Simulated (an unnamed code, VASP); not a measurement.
# Ti3AlC2: VASP beside the unnamed code, part 2 of 2

Aim: how closely do two programs agree when they are given the same cell, functional and k mesh? The cell is taken from a series of runs on this material, whose earlier steps may have relaxed, scaled, displaced or heated it; both programs get it as it stands.

VASP 6.6.1 and the unnamed code.

So far: Starting point; VASP: relaxation of cell and atoms, PBE.

### Step 3. The unnamed code: relaxation of cell and atoms, PBE

Level of this step: the unnamed code beside VASP: Kohn-Sham DFT, plane waves, PBE (unnamed code).

The unnamed code runs on its default PAW (the set named soft_2) files.

The same cell, functional, mesh and smearing now go to the unnamed code, which takes its cutoff from its data sets.

Contents of input.yaml:

```yaml
crystal:
  lattice:
    - [3.072, 0.0, 0.0]
    - [-1.536, 2.6604300404, 0.0]
    - [0.0, 0.0, 18.73]
  atoms:
    - { symbol: Ti, position: [0.0, 0.0, 0.0] }
    - { symbol: Ti, position: [0.0, 0.0, 0.5] }
    - { symbol: Ti, position: [0.3333333333, 0.6666666667, 0.129] }
    - { symbol: Ti, position: [0.6666666667, 0.3333333333, 0.629] }
    - { symbol: Ti, position: [0.3333333333, 0.6666666667, 0.371] }
    - { symbol: Ti, position: [0.6666666667, 0.3333333333, 0.871] }
    - { symbol: Al, position: [0.0, 0.0, 0.25] }
    - { symbol: Al, position: [0.0, 0.0, 0.75] }
    - { symbol: C, position: [0.3333333333, 0.6666666667, 0.5701] }
    - { symbol: C, position: [0.6666666667, 0.3333333333, 0.0701] }
    - { symbol: C, position: [0.3333333333, 0.6666666667, 0.9299] }
    - { symbol: C, position: [0.6666666667, 0.3333333333, 0.4299] }
kpoints:
  mp_grid: { grid: [12, 12, 2] }
hamiltonian:
  xc: pbe
scf:
  occupations: { method: gaussian, width: 0.1 }
output:
  forces: true
  stress: true
  eigenvalues: true
relax:
  adjacent_minimum: "off"
  f_tol: 0.005
  max_steps: 60
  cell: { stress_tol: 0.03 }
```

Run with:

```bash
> dft run input.yaml --threads 8 --pin off --max-ram 16384MiB --backend cpu --events-out ev --progress --plain --runs-dir out
```

Numbers of over 12 decimals in the logs are rounded to 6 here.

The log of the run:

```text
Engine: dft, aarch64-unknown-linux-gnu
Pseudopotentials: kind: paw
Pseudopotential: Ti, paw, valence charge 12, recommended cutoff 420 eV (normal), Ti.paw
Pseudopotential: Al, paw, valence charge 3, recommended cutoff 420 eV (normal), Al.paw
Pseudopotential: C, paw, valence charge 4, recommended cutoff 420 eV (normal), C.paw
Functional definition: PBE
  parameter kappa = 0.804
  parameter beta = 0.066725
  exchange = pbe_x(kappa = kappa, mu = beta*pi^2/3)
  correlation = pbe_c(beta = beta)
Crystal: 12 atoms, lattice volume = 153.077 Å³
Basis set: ecut = 420 eV, 2991 PW (Γ), exchange–correlation on 48×48×256 points (8 copies of the dense FFT grid, shifted against one another)
Bands: 59, of which v1, the nominal top of the filled ones, is band 47 counted from 1 (46 counted from 0)
Symmetry: 24 space group operations
Space group: P63/mmc (ITA 194), of the structure as read, at distance tolerance 5.3e-5 Å
k-points: 38 of 288
Non-local potential: Ti, projectors of the file, l = 0: 3, l = 1: 2, l = 2: 3, l = 3: 1
Non-local potential: Al, projectors of the file, l = 0: 2, l = 1: 2, l = 2: 1
Non-local potential: C, projectors of the file, l = 0: 2, l = 1: 2, l = 2: 1
PAW form: soft (Blöchl's): semilocal exchange-correlation on the pseudo side does not see the compensation charge
PAW one-centre angular grid: Ti, 590 points (default); XC on 64 Gauss nodes
PAW one-centre angular grid: Al, 110 points (default); XC on 64 Gauss nodes
PAW one-centre angular grid: C, 110 points (default); XC on 64 Gauss nodes
Initial density: superposition of atomic densities (neutral atoms: chi_scale 0, normalization atom), corrected by the library's trained network
Initial wavefunctions: pseudopotential atomic-orbital guess
Functional: x = pbe(κ = 0.804, μ = 0.219515), c = pbe(β = 0.066725)
SCF iter   1: F=—  HF=-17086.099638 eV  |F-HF|=—  |Δ(HF+E_count)|=         —  Δρ=2.03e-3  dr2=1.32e-2  ethr=1.77e-3  ⟨swp⟩=4.8  Hψ=8731  notcnv=0  defer=2
preconditioner: auto → Kerker (q_TF=auto, 2.515 Å⁻¹)  [metal: Δε(μ)=0.022 eV  Ē_g=5.825 eV  σ=0.100 eV  W_gap=0.12  n_scr=44 (ndim 8)  ℏωp=20.4 eV  f_vac=0.000  D(μ)=4.49/eV (n_scr^D=12)]
SCF iter   2: F=—  HF=-17086.098437 eV  |F-HF|=—  |Δ(HF+E_count)|=   1.20e-3  Δρ=1.03e-3  dr2=6.27e-3  ethr=1.40e-5  ⟨swp⟩=1.4  Hψ=2653  notcnv=0  defer=3
SCF iter   3: F=—  HF=-17086.098299 eV  |F-HF|=—  |Δ(HF+E_count)|=   1.37e-4  Δρ=3.52e-4  dr2=8.75e-4  ethr=6.67e-6  ⟨swp⟩=1.5  Hψ=2067  notcnv=0  defer=3
SCF iter   4: F=—  HF=-17086.098199 eV  |F-HF|=—  |Δ(HF+E_count)|=   9.99e-5  Δρ=1.25e-4  dr2=4.97e-5  ethr=9.31e-7  ⟨swp⟩=2.0  Hψ=2390  notcnv=0  defer=3
SCF iter   5: F=—  HF=-17086.098242 eV  |F-HF|=—  |Δ(HF+E_count)|=   4.29e-5  Δρ=3.87e-5  dr2=6.75e-6  ethr=5.29e-8  ⟨swp⟩=2.0  Hψ=2821  notcnv=0  defer=3
SCF iter   6: F=—  HF=-17086.098242 eV  |F-HF|=—  |Δ(HF+E_count)|=   6.11e-7  Δρ=1.14e-5  dr2=1.77e-7  ethr=7.18e-9  ⟨swp⟩=2.0  Hψ=2549  notcnv=0  defer=3
SCF iter   7: F=-17086.098242 eV  HF=-17086.098242 eV  |F-HF|=1.63e-8  |Δ(HF+E_count)|=   1.60e-8  Δρ=2.93e-6  dr2=2.28e-8  ethr=1.06e-10  ⟨swp⟩=9.4  Hψ=8829  notcnv=0
SCF 1 converged in 7 iterations: F = -17086.098242 eV  dr2 = 2.28e-8
  greatest PAW one-centre occupation: 0.999 electrons in one spin orbital (limit 2), on the Ti atom at site 1 (counted from 0), in its partial waves of l = 0
relax step   1: F+E_penalty+E_count = -17086.09824164 eV  Δ(F+E_penalty+E_count) = +0.000e0 eV  max|allowed force component| = 5.690e-1 eV/Å  Δτ_max = 0.0000 Å  P = -1.296 GPa  Ω = 153.077 Å³  (7 SCF iters, dr2 threshold 1.00e-7 eV, accepted)
Crystal: 12 atoms, lattice volume = 155.256 Å³
Basis set: ecut = 420 eV, 3025 PW (Γ), exchange–correlation on 48×48×256 points (8 copies of the dense FFT grid, shifted against one another)
Initial density: handed on by an earlier stage of this run
Initial wavefunctions: those handed on with the density
iter 1 solved again at ethr=1.92e-3 eV; its pass at ethr=3.10e-3 eV (dr2=1.81e0 eV) is discarded
SCF iter   1: F=—  HF=-17086.218405 eV  |F-HF|=—  |Δ(HF+E_count)|=         —  Δρ=1.26e-2  dr2=1.81e0  ethr=1.92e-3  ⟨swp⟩=1.0  Hψ=11330  notcnv=0
preconditioner: auto → Kerker (q_TF=auto, 2.509 Å⁻¹)  [metal: Δε(μ)=0.030 eV  Ē_g=5.854 eV  σ=0.100 eV  W_gap=0.17  n_scr=44 (ndim 8)  ℏωp=20.2 eV  f_vac=0.000  D(μ)=3.83/eV (n_scr^D=12)]
SCF iter   2: F=—  HF=-17086.133962 eV  |F-HF|=—  |Δ(HF+E_count)|=   8.44e-2  Δρ=6.53e-3  dr2=7.05e-1  ethr=1.92e-3  ⟨swp⟩=2.5  Hψ=2657  notcnv=0  defer=1
[...]
Basis set: ecut = 420 eV, 2991 PW (Γ), exchange–correlation on 48×48×250 points (8 copies of the dense FFT grid, shifted against one another)
Initial wavefunctions: pseudopotential atomic-orbital guess (no wavefunctions were taken with the density)
[...]
preconditioner: auto → Kerker (q_TF=auto, 2.515 Å⁻¹)  [metal: Δε(μ)=0.019 eV  Ē_g=5.857 eV  σ=0.100 eV  W_gap=0.11  n_scr=44 (ndim 8)  ℏωp=20.3 eV  f_vac=0.000  D(μ)=4.52/eV (n_scr^D=12)]
[...]
SCF iter   3: F=—  HF=-17086.148343 eV  |F-HF|=—  |Δ(HF+E_count)|=   5.86e-6  Δρ=4.82e-7  dr2=2.13e-10  ethr=5.07e-11  ⟨swp⟩=2.1  Hψ=2676  notcnv=0
iter 4 did not close the SCF: its close was put off for the readings that it lacked (scf_convergence_deferred on its scf_iter line)
SCF iter   4: F=-17086.148343 eV  HF=-17086.148343 eV  |F-HF|=2.18e-11  |Δ(HF+E_count)|=  6.18e-11  Δρ=2.11e-7  dr2=2.27e-11  ethr=1.00e-12  ⟨swp⟩=1.7  Hψ=2370  notcnv=0
iter 5 did not close the SCF: its close was put off for the readings that it lacked (scf_convergence_deferred on its scf_iter line)
SCF iter   5: F=-17086.148343 eV  HF=-17086.148343 eV  |F-HF|=1.09e-11  |Δ(HF+E_count)|=  4.37e-11  Δρ=6.02e-8  dr2=4.48e-12  ethr=1.00e-12  ⟨swp⟩=1.0  Hψ=2242  notcnv=0
iter 6 did not close the SCF: its close was put off for the readings that it lacked (scf_convergence_deferred on its scf_iter line)
SCF iter   6: F=-17086.148343 eV  HF=-17086.148343 eV  |F-HF|=3.64e-12  |Δ(HF+E_count)|=  3.64e-12  Δρ=1.53e-8  dr2=4.48e-13  ethr=1.00e-12  ⟨swp⟩=1.0  Hψ=2242  notcnv=0
iter 7 did not close the SCF: its close was put off for the readings that it lacked (scf_convergence_deferred on its scf_iter line)
SCF iter   7: F=-17086.148343 eV  HF=-17086.148343 eV  |F-HF|=0.00e0  |Δ(HF+E_count)|=  3.64e-12  Δρ=4.16e-9  dr2=3.66e-14  ethr=1.00e-12  ⟨swp⟩=1.0  Hψ=2242  notcnv=0
SCF iter   8: F=-17086.148343 eV  HF=-17086.148343 eV  |F-HF|=7.28e-12  |Δ(HF+E_count)|=  7.28e-12  Δρ=1.28e-9  dr2=3.65e-15  ethr=1.00e-12  ⟨swp⟩=2.8  Hψ=5425  notcnv=0
SCF 6 converged in 8 iterations: F = -17086.148343 eV  dr2 = 3.65e-15
relax step   6: F+E_penalty+E_count = -17086.14834303 eV  Δ(F+E_penalty+E_count) = -1.532e-4 eV  max|allowed force component| = 4.714e-3 eV/Å  Δτ_max = 0.0000 Å  P = +0.016 GPa  Ω = 153.170 Å³  stress off target by 1.82e-2 GPa  SCF on the basis re-selected at this cell (its energy is not comparable with the rows above)  (8 SCF iters)
basis re-selected at this cell: Δ(F+E_penalty+E_count) = -1.532e-4 eV, ΔP = +0.002 GPa vs the last step (what re-selecting the basis moved, of the pressure what is left beyond the Pulay correction that the steps carried, after the strain that the cell walked since its last selection, with what the two solves' SCF thresholds leave and, on support functions, any second-order correction that the steps lacked; it is no measure of the basis error at this ecutwfc). The dense FFT grid was sized anew with the basis: this SCF ran on 24×24×125 points, the steps before it on 24×24×128, so part of this shift can come from that change (see relax.cell in the input reference). [rest of the remark cut]
SCF converged after 8 iterations
Free energy (F): -17086.148343 eV
Harris-Foulkes:  -17086.148343 eV  (|F-HF|=7.28e-12)
Internal energy: -17086.125749 eV  (E = F + TS)
E sigma→0 (E₀):  -17086.137046 eV
Entropy (-TS):   -0.022595 eV (-1.883 meV/atom)
Fermi energy:    12.248479 eV
--- Per-component energies (eV) ---
  E_band       = -891.724760
  E_kinetic    = 2040.815701
  E_local      = -8839.005707  (includes V_loc(G=0)·N_el)
  E_nonlocal   = 164.610362
  E_hartree    = 3915.546270
  E_xc         = -864.404321
  E_vxc        = -1038.637538  (∫ρ·V_xc dr)
  E_paw        = -7611.403846  (= ΣΔE_a)
  E_vpaw       = -1050.600901  (= ΣTr[D̂ρ^β])
  E_aug_tail   = 0.000782  (compensation charges beyond the density's cutoff)
  E_ewald      = -5892.284990
  E_smearing   = -0.022595  (= −TS)
  E_closure    = -0.000000  (closes the sum)
  Σ components = -17086.148343   (vs F -17086.148343, Δ=0.00e0)
--- Forces (eV/Å), atoms counted from 1 ---
  atom   1  Ti    -0.00000000     0.00000000    -0.00000000
  atom   2  Ti     0.00000000     0.00000000     0.00000000
  atom   3  Ti     0.00000000    -0.00000000     0.00011166
  atom   4  Ti    -0.00000000     0.00000000     0.00011166
  atom   5  Ti     0.00000000    -0.00000000    -0.00011166
  atom   6  Ti    -0.00000000     0.00000000    -0.00011166
  atom   7  Al     0.00000000     0.00000000     0.00000000
  atom   8  Al     0.00000000    -0.00000000     0.00000000
  atom   9  C      0.00000000    -0.00000000     0.00471356
  atom  10  C      0.00000000     0.00000000     0.00471356
  atom  11  C      0.00000000    -0.00000000    -0.00471356
  atom  12  C      0.00000000     0.00000000    -0.00471356
  max |Σ_I F_I| component: 1.03e-16 eV/Å
--- Stress (GPa, compression-positive) ---
        0.014713      -0.000000       0.000000
       -0.000000       0.014713       0.000000
        0.000000       0.000000       0.018249
  P = ⅓ Tr σ = 0.0159 GPa (0.159 kbar)
--- Band table (eV; the first three rows and the last of 38) ---
  k-point 0: bands = [... 43 lower, 11.1693, 12.8826, 12.9699, 12.9699, 12.9789, 12.9789, 12.9995, 13.9823, ... 8 higher]
  k-point 1: bands = [... 43 lower, 10.8906, 12.9455, 12.9455, 12.9744, 12.9744, 12.9744, 12.9744, 13.9914, ... 8 higher]
  k-point 2: bands = [... 43 lower, 11.1816, 12.7650, 12.7904, 12.8819, 13.0596, 13.0597, 13.0717, 13.6188, ... 8 higher]
  k-point 37: bands = [... 43 lower, 10.9386, 11.1056, 11.1056, 11.5001, 11.5001, 12.6280, 12.6280, 14.1230, ... 8 higher]
--- Relaxed structure (5 steps of the walk, 4 accepted, 1 SCFs on fresh bases) ---
  F+E_penalty+E_count = -17086.14834303 eV   max|allowed force component| = 4.714e-3 eV/Å   (the final SCF, on the basis selected at the relaxed cell)
  cell:  # Å, volume = 153.1698 Å³
    - [3.078612, 0, 0.0]
    - [-1.539306, 2.666156, 0.0]
    - [0.0, 0.0, 18.660908]
  atoms:
    - { symbol: Ti, position: [0, 0, 0] }
    - { symbol: Ti, position: [0, 0, 0.500000] }
    - { symbol: Ti, position: [0.333333, 0.666667, 0.126850] }
    - { symbol: Ti, position: [0.666667, 0.333333, 0.626850] }
    - { symbol: Ti, position: [0.333333, 0.666667, 0.373150] }
    - { symbol: Ti, position: [0.666667, 0.333333, 0.873150] }
    - { symbol: Al, position: [0, 0, 0.250000] }
    - { symbol: Al, position: [0, 0, 0.750000] }
    - { symbol: C, position: [0.333333, 0.666667, 0.569311] }
    - { symbol: C, position: [0.666667, 0.333333, 0.069311] }
    - { symbol: C, position: [0.333333, 0.666667, 0.930689] }
    - { symbol: C, position: [0.666667, 0.333333, 0.430689] }
```

Elapsed: 28 s, on 8 threads of Arm Neoverse N1, shared host; peak memory 0.98 GiB.

The column dr2 measures how far the density is from self-consistency, as an energy; F and HF (Harris–Foulkes) agree once it is small.

### Step 4. Differences

Known differences besides the potentials themselves: the cutoff is 420 eV in the unnamed code and 600 eV in VASP; the unnamed code adds a Pulay correction to the stress that steers its cell, VASP none. Total energies have different zeros and are not compared.

Compared:

| quantity | unnamed code | VASP | difference |
| --- | --- | --- | --- |
| volume (Å³) | 153.17 | 153.18 | -0.01 % |
| edge a after relaxation, in the typed setting (Å) | 3.079 | 3.079 | -0.02 % |
| edge c after relaxation, in the typed setting (Å) | 18.661 | 18.656 | +0.03 % |

### Step 5. Results

```
difference in edge c after relaxation, in the typed setting (relaxation of cell and atoms, PBE) : 0.026 %
```

What this shows: The difference in edge c after relaxation, in the typed setting is 0.026 % (relaxation of cell and atoms, PBE), within the 1.2 % picked in this series as the mark of a large difference, as far as the stopping tolerances let one tell. How closely two codes agree says nothing of how well the functional describes the real material.

[Lines on the potential files, build, host, timing and source positions are cut from VASP's logs without a mark.]

[Logs are printed without paths, hosts, clocks, repeated set-up lines and the standing remarks that a program may print on its own settings, such as how far it seeks lower states.]

[Hosts, paths, dates, database ids (printed as entryN), source tags and the programs' standing remarks are cut or masked in the printed files.]

[VASP runs that did not converge can be left out without a line of their own.]
